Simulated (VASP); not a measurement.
# PbS with r2SCAN: from relaxation to properties, part 2 of 5

What structure does PbS take at this level, and what are its properties? The start is a computed cell from the Materials Project.

VASP 6.6.1, plane waves and PAW; the level of theory is named at each step.

So far, gap on the k-mesh (eV): step 2 (full relaxation (r2SCAN)) 0.701. The relaxed cell has a, b, c = 8.432, 4.222, 5.990 Å (conventional setting).

## (3) Single point with fields (r2SCAN)

Level of this step: r2SCAN; plane waves and PAW (Pb_d, S) (VASP).

The relaxed cell gets a fresh self-consistent run, on a basis set for its own volume, to fix the density and to check the remaining stress.

INCAR

```
SYSTEM = PbS
PREC = Accurate
ENCUT = 400
EDIFF = 1E-06
NELM = 100
ISMEAR = 0
SIGMA = 0.05
LREAL = .FALSE.
ALGO = Normal
METAGGA = R2SCAN
LASPH = .TRUE.
NBANDS = 49
LORBIT = 11
LWAVE = .FALSE.
LCHARG = .TRUE.
ISIF = 2
LELF = .TRUE.
LVHAR = .TRUE.
```

POSCAR

```
PbS
1.0
    8.4317195005      0.0000000000      0.0000000000
    0.0000000000      4.2223941724      0.0000000000
    0.0000000000      0.0000000000      5.9900635911
Pb S
4 4
Direct
    0.1238985328      0.7500000000      0.7500778889
    0.6238985328      0.7500000000      0.7499221111
    0.8761014672      0.2500000000      0.2499221111
    0.3761014672      0.2500000000      0.2500778889
    0.8747798565      0.2500000000      0.7508476939
    0.3747798565      0.2500000000      0.7491523061
    0.1252201435      0.7500000000      0.2491523061
    0.6252201435      0.7500000000      0.2508476939
```

KPOINTS

```
Automatic mesh
0
Gamma
3 5 4
0 0 0
```

Potentials, in the order of the species: Pb_d and S (PBE family, release 64).

Command:

```console
mpirun -np 4 vasp_std
```

The program printed:

```text
[banner, memory and clock lines left out]
running    4 mpi-ranks, on    1 nodes
 distrk:  each k-point on    4 cores,    1 groups
 distr:  one band on    1 cores,    4 groups

 POSCAR found type information on POSCAR PbS
 POSCAR found :  2 types and       8 ions
 [... a notice as in an earlier step ...]

 LDA part: xc-table for (None), standard interpolation
|                                                                             |
|           W    W    AA    RRRRR   N    N  II  N    N   GGGG   !!!           |
|           W    W   A  A   R    R  NN   N  II  NN   N  G    G  !!!           |
|           W    W  A    A  R    R  N N  N  II  N N  N  G       !!!           |
|           W WW W  AAAAAA  RRRRR   N  N N  II  N  N N  G  GGG   !            |
|           WW  WW  A    A  R   R   N   NN  II  N   NN  G    G                |
|           W    W  A    A  R    R  N    N  II  N    N   GGGG   !!!           |
|                                                                             |
|     The number of bands has been changed from the values supplied in        |
|     The orbitals not found in the WAVECAR file will be initialized with     |
|     random numbers, which is usually adequate. For correlated               |
|     calculations, however, you should redo the groundstate calculation.     |
|     I found NBANDS = 49. Now, NBANDS = 52.                                  |
|                                                                             |

 POSCAR, INCAR and KPOINTS ok, starting setup
 FFT: planning ... GRIDC
 FFT: planning ... GRID_SOFT
 FFT: planning ... GRID
 WAVECAR not read
 entering main loop
       N       E                     dE             d eps       ncg     rms          rms(c)
DAV:   1     0.649369198710E+03    0.64937E+03   -0.31979E+04  1872   0.142E+03
DAV:   2    -0.159937407514E+03   -0.80931E+03   -0.77664E+03  1908   0.423E+02
DAV:   3    -0.275136740421E+03   -0.11520E+03   -0.10937E+03  2404   0.189E+02
DAV:   4    -0.282533252307E+03   -0.73965E+01   -0.72843E+01  2360   0.481E+01
DAV:   5    -0.282822166053E+03   -0.28891E+00   -0.28817E+00  2304   0.923E+00    0.929E+00
DAV:   6    -0.262368910335E+03    0.20453E+02   -0.90043E+00  2464   0.319E+01    0.746E+00
DAV:   7    -0.262364153469E+03    0.47569E-02   -0.13159E+00  2120   0.583E+00    0.428E+00
DAV:   8    -0.262425525471E+03   -0.61372E-01   -0.81118E-02  2172   0.280E+00    0.121E+00
DAV:   9    -0.262434659219E+03   -0.91337E-02   -0.19579E-02  2308   0.908E-01    0.412E-01
DAV:  10    -0.262434443390E+03    0.21583E-03   -0.43950E-03  2452   0.637E-01    0.180E-01
DAV:  11    -0.262435452109E+03   -0.10087E-02   -0.19950E-03  1960   0.307E-01    0.302E-01
DAV:  12    -0.262435063626E+03    0.38848E-03   -0.12429E-03  2304   0.354E-01    0.321E-02
DAV:  13    -0.262435058984E+03    0.46415E-05   -0.12022E-04  2556   0.847E-02    0.294E-02
DAV:  14    -0.262435058122E+03    0.86242E-06   -0.48501E-06  1900   0.198E-02
   1 F= -.26243506E+03 E0= -.26243506E+03  d E =-.149491E-11
```

Wall time 84 s (4 MPI ranks of Intel Xeon 6975P-C (Granite Rapids), shared host); peak memory 0.73 GiB.

From OUTCAR (step 3):

```text
  LATTYP: Found a simple orthorhombic cell.
 ALAT       =     4.2223941724
 B/A-ratio  =     1.4186414973
 C/A-ratio  =     1.9969048735

 Found     18 irreducible k-points:

   k-points           NKPTS =     18   k-points in BZ     NKDIM =     18   number of bands    NBANDS=     52

   ENCUT  =  400.0 eV  29.40 Ry    5.42 a.u.  13.75  6.89  9.77*2*pi/ulx,y,z

   NELECT =      80.0000    total number of electrons

 E-fermi :   5.6178

 k-point     1 :       0.0000    0.0000    0.0000
  band No.  band energies     occupation
    ...
     36       3.2185      2.00000
     37       3.4678      2.00000
     38       3.4803      2.00000
     39       4.6206      2.00000
     40       4.6424      2.00000
     41       7.1201      0.00000
     42       7.1268      0.00000
     43       8.1021      0.00000
     44       8.1041      0.00000
     45       9.6677      0.00000
    ...

 k-point     2 :       0.3333    0.0000    0.0000
  band No.  band energies     occupation
    ...
     36       3.3376      2.00000
     37       3.5070      2.00000
     38       3.6247      2.00000
     39       3.7113      2.00000
     40       4.6480      2.00000
     41       7.5110      0.00000
     42       8.3485      0.00000
     43       8.4053      0.00000
     44       9.0881      0.00000
     45       9.4070      0.00000
    ...

  Total        0.0139512     -0.0610446     -0.0494485      0.0000000      0.0000000      0.0000000
  in kB        0.1048132     -0.4586185     -0.3714989      0.0000000      0.0000000      0.0000000
  external PRESSURE =      -0.2417681 kB  Pullay stress =       0.0000000 kB

  energy-cutoff  :      400.00
  volume of cell :      213.26
      direct lattice vectors                 reciprocal lattice vectors
     8.431719500  0.000000000  0.000000000     0.118599771  0.000000000  0.000000000
     0.000000000  4.222394172  0.000000000     0.000000000  0.236832460  0.000000000
     0.000000000  0.000000000  5.990063591     0.000000000  0.000000000  0.166943136

 POSITION                                       TOTAL-FORCE (eV/Angst)
 -----------------------------------------------------------------------------------
      1.04468      3.16680      4.49301         0.010306      0.000000     -0.000508
      5.26054      3.16680      4.49208         0.010306     -0.000000      0.000508
      7.38704      1.05560      1.49705        -0.010306     -0.000000      0.000508
      3.17118      1.05560      1.49798        -0.010306     -0.000000     -0.000508
      7.37590      1.05560      4.49763         0.001931     -0.000000     -0.005610
      3.16004      1.05560      4.48747         0.001931      0.000000      0.005610
      1.05582      3.16680      1.49244        -0.001931      0.000000      0.005610
      5.27168      3.16680      1.50259        -0.001931      0.000000     -0.005610
 -----------------------------------------------------------------------------------
    total drift:                               -0.000000      0.000000      0.000000

  FREE ENERGIE OF THE ION-ELECTRON SYSTEM (eV)
  ---------------------------------------------------
  free  energy   TOTEN  =      -262.4350581220 eV

  energy  without entropy=     -262.4350581220  energy(sigma->0) =     -262.43505812

[... 5 parts as in an earlier step ...]

[... 6 further parts left out ...]
```

Numbers from this step:

* SCF cycles: 14
* bands: 52
* Fermi energy: 5.618 eV
* pressure: -0.02418 GPa

Valence electrons inside each PAW sphere by angular momentum. Sphere charges, by row:

```
atom  s (e)  p (e)  d (e)  tot (e)
 Pb1  1.488  0.476  9.839     11.8
 Pb2  1.488  0.476  9.839     11.8
 Pb3  1.488  0.476  9.839     11.8
 Pb4  1.488  0.476  9.839     11.8
  S5  1.335  2.364      0    3.699
  S6  1.335  2.364      0    3.699
  S7  1.335  2.364      0    3.699
  S8  1.335  2.364      0    3.699
```

Valence density in the ac plane at fractional y = 0.250, with atoms of Pb and S within 0.2 Å of it. It is the smooth field of the valence electrons, not physical close to the nuclei.

Ten steps, logarithmic in the rise over the least value, from '_' (0.0 e/Å³) to '@' (7.7 e/Å³), each cell a mean:
```
..__________..::----::::..__________..::------::
::..______..::====++==--::..______..::====++==--
::..______::--++++++++==--..____..::--++++++++==
--..____..::==++==--++++--..____..::==++==--++++
--..____..::==++++--++++--..____..::==++==--++++
::..______::--++++++++==::..______::--++++++++==
..________..::--==++==--::________..::--======--
..__________..::----::::..__________..::----::::
____________..::::::::..____________..::::::::..
..__________..--======::..__________..--======::
::..______..--++####**==::..______..--++####**==
--..______::==##%%@@%%**--..____..::==##%%@@%%**
--..____..::++##@@@@@@##==..____..::++##@@@@@@##
--..______::==##%%@@%%**--..______::==##%%@@%%**
::..______..--++**##**==::..______..--++####**==
..__________..--====--::..__________..--====--::
____________....::::::..____________..::::::::..
```
Columns run along a (8.4 Å), rows up along c (6.0 Å). Atoms in or near the plane, at fractional coordinates: Pb at (0.88, 0.25), Pb at (0.38, 0.25), S at (0.87, 0.75), S at (0.37, 0.75).

ELF in the ac plane at fractional y = 0.250, with atoms of Pb and S within 0.2 Å of it. It is the smooth field of the valence electrons, not physical close to the nuclei.

Values, 9 rows by 16 columns, each cell a mean:
```
0.32 0.06 0.03 0.19 0.52 0.69 0.71 0.60 0.32 0.06 0.03 0.20 0.53 0.70 0.72 0.61
0.63 0.14 0.06 0.44 0.81 0.76 0.68 0.83 0.63 0.14 0.07 0.44 0.81 0.75 0.68 0.83
0.65 0.15 0.07 0.47 0.82 0.70 0.59 0.83 0.66 0.15 0.07 0.47 0.83 0.70 0.60 0.83
0.39 0.07 0.04 0.25 0.63 0.78 0.79 0.70 0.41 0.07 0.04 0.25 0.62 0.77 0.79 0.70
0.09 0.02 0.02 0.05 0.17 0.28 0.31 0.22 0.09 0.02 0.02 0.05 0.17 0.28 0.30 0.22
0.22 0.05 0.03 0.13 0.37 0.42 0.39 0.42 0.22 0.05 0.04 0.13 0.37 0.42 0.40 0.43
0.33 0.08 0.05 0.20 0.45 0.21 0.23 0.38 0.33 0.08 0.05 0.20 0.46 0.21 0.23 0.38
0.25 0.06 0.04 0.15 0.41 0.38 0.33 0.44 0.26 0.06 0.04 0.15 0.41 0.38 0.33 0.44
0.09 0.03 0.02 0.05 0.17 0.27 0.30 0.21 0.09 0.03 0.02 0.05 0.17 0.28 0.30 0.22
```
Columns run along a (8.4 Å), rows up along c (6.0 Å). Atoms in or near the plane, at fractional coordinates: Pb at (0.88, 0.25), Pb at (0.38, 0.25), S at (0.87, 0.75), S at (0.37, 0.75).

Electrostatic potential energy in the ac plane at fractional y = 0.250, with atoms of Pb and S within 0.2 Å of it. With pseudopotentials it is smooth inside the atoms' cores, unlike the true potential.

Ten even steps from '0' (-89 eV) to '9' (3 eV), each cell a mean:
```
999999999999999999999999
999999998889999999998889
999999974358999999973358
999999950027999999940027
999999950027999999950027
999999974358999999974358
999999998899999999998899
999999999999999999999999
999999999999999999999999
999999998789999999998789
999999864357999999964357
899999741025899999841025
899999730004899999720004
899999741025899999841025
999999974458999999974457
999999998889999999998889
999999999999999999999999
```
Columns run along a (8.4 Å; values clipped at the 3rd and 97th percentile), rows up along c (6.0 Å). Atoms in or near the plane, at fractional coordinates: Pb at (0.88, 0.25), Pb at (0.38, 0.25), S at (0.87, 0.75), S at (0.37, 0.75).

In this run the pressure is -0.02 GPa, small enough to go on.

(Continued in part 3 of 5.)

[Lines on the potential files, build, host, timing and source positions are cut from VASP's logs without a mark.]

[Logs are printed without paths, hosts, clocks, repeated set-up lines and the standing remarks that a program may print on its own settings, such as how far it seeks lower states.]

[Hosts, paths, dates, database ids (printed as entryN), source tags and the programs' standing remarks are cut or masked in the printed files.]

[A measured line is paired with the nearest computed mode of its activity, which favours agreement.]

[In band tables of VASP the shares of atoms and orbitals are scaled to a sum of 1 inside the atoms' spheres.]
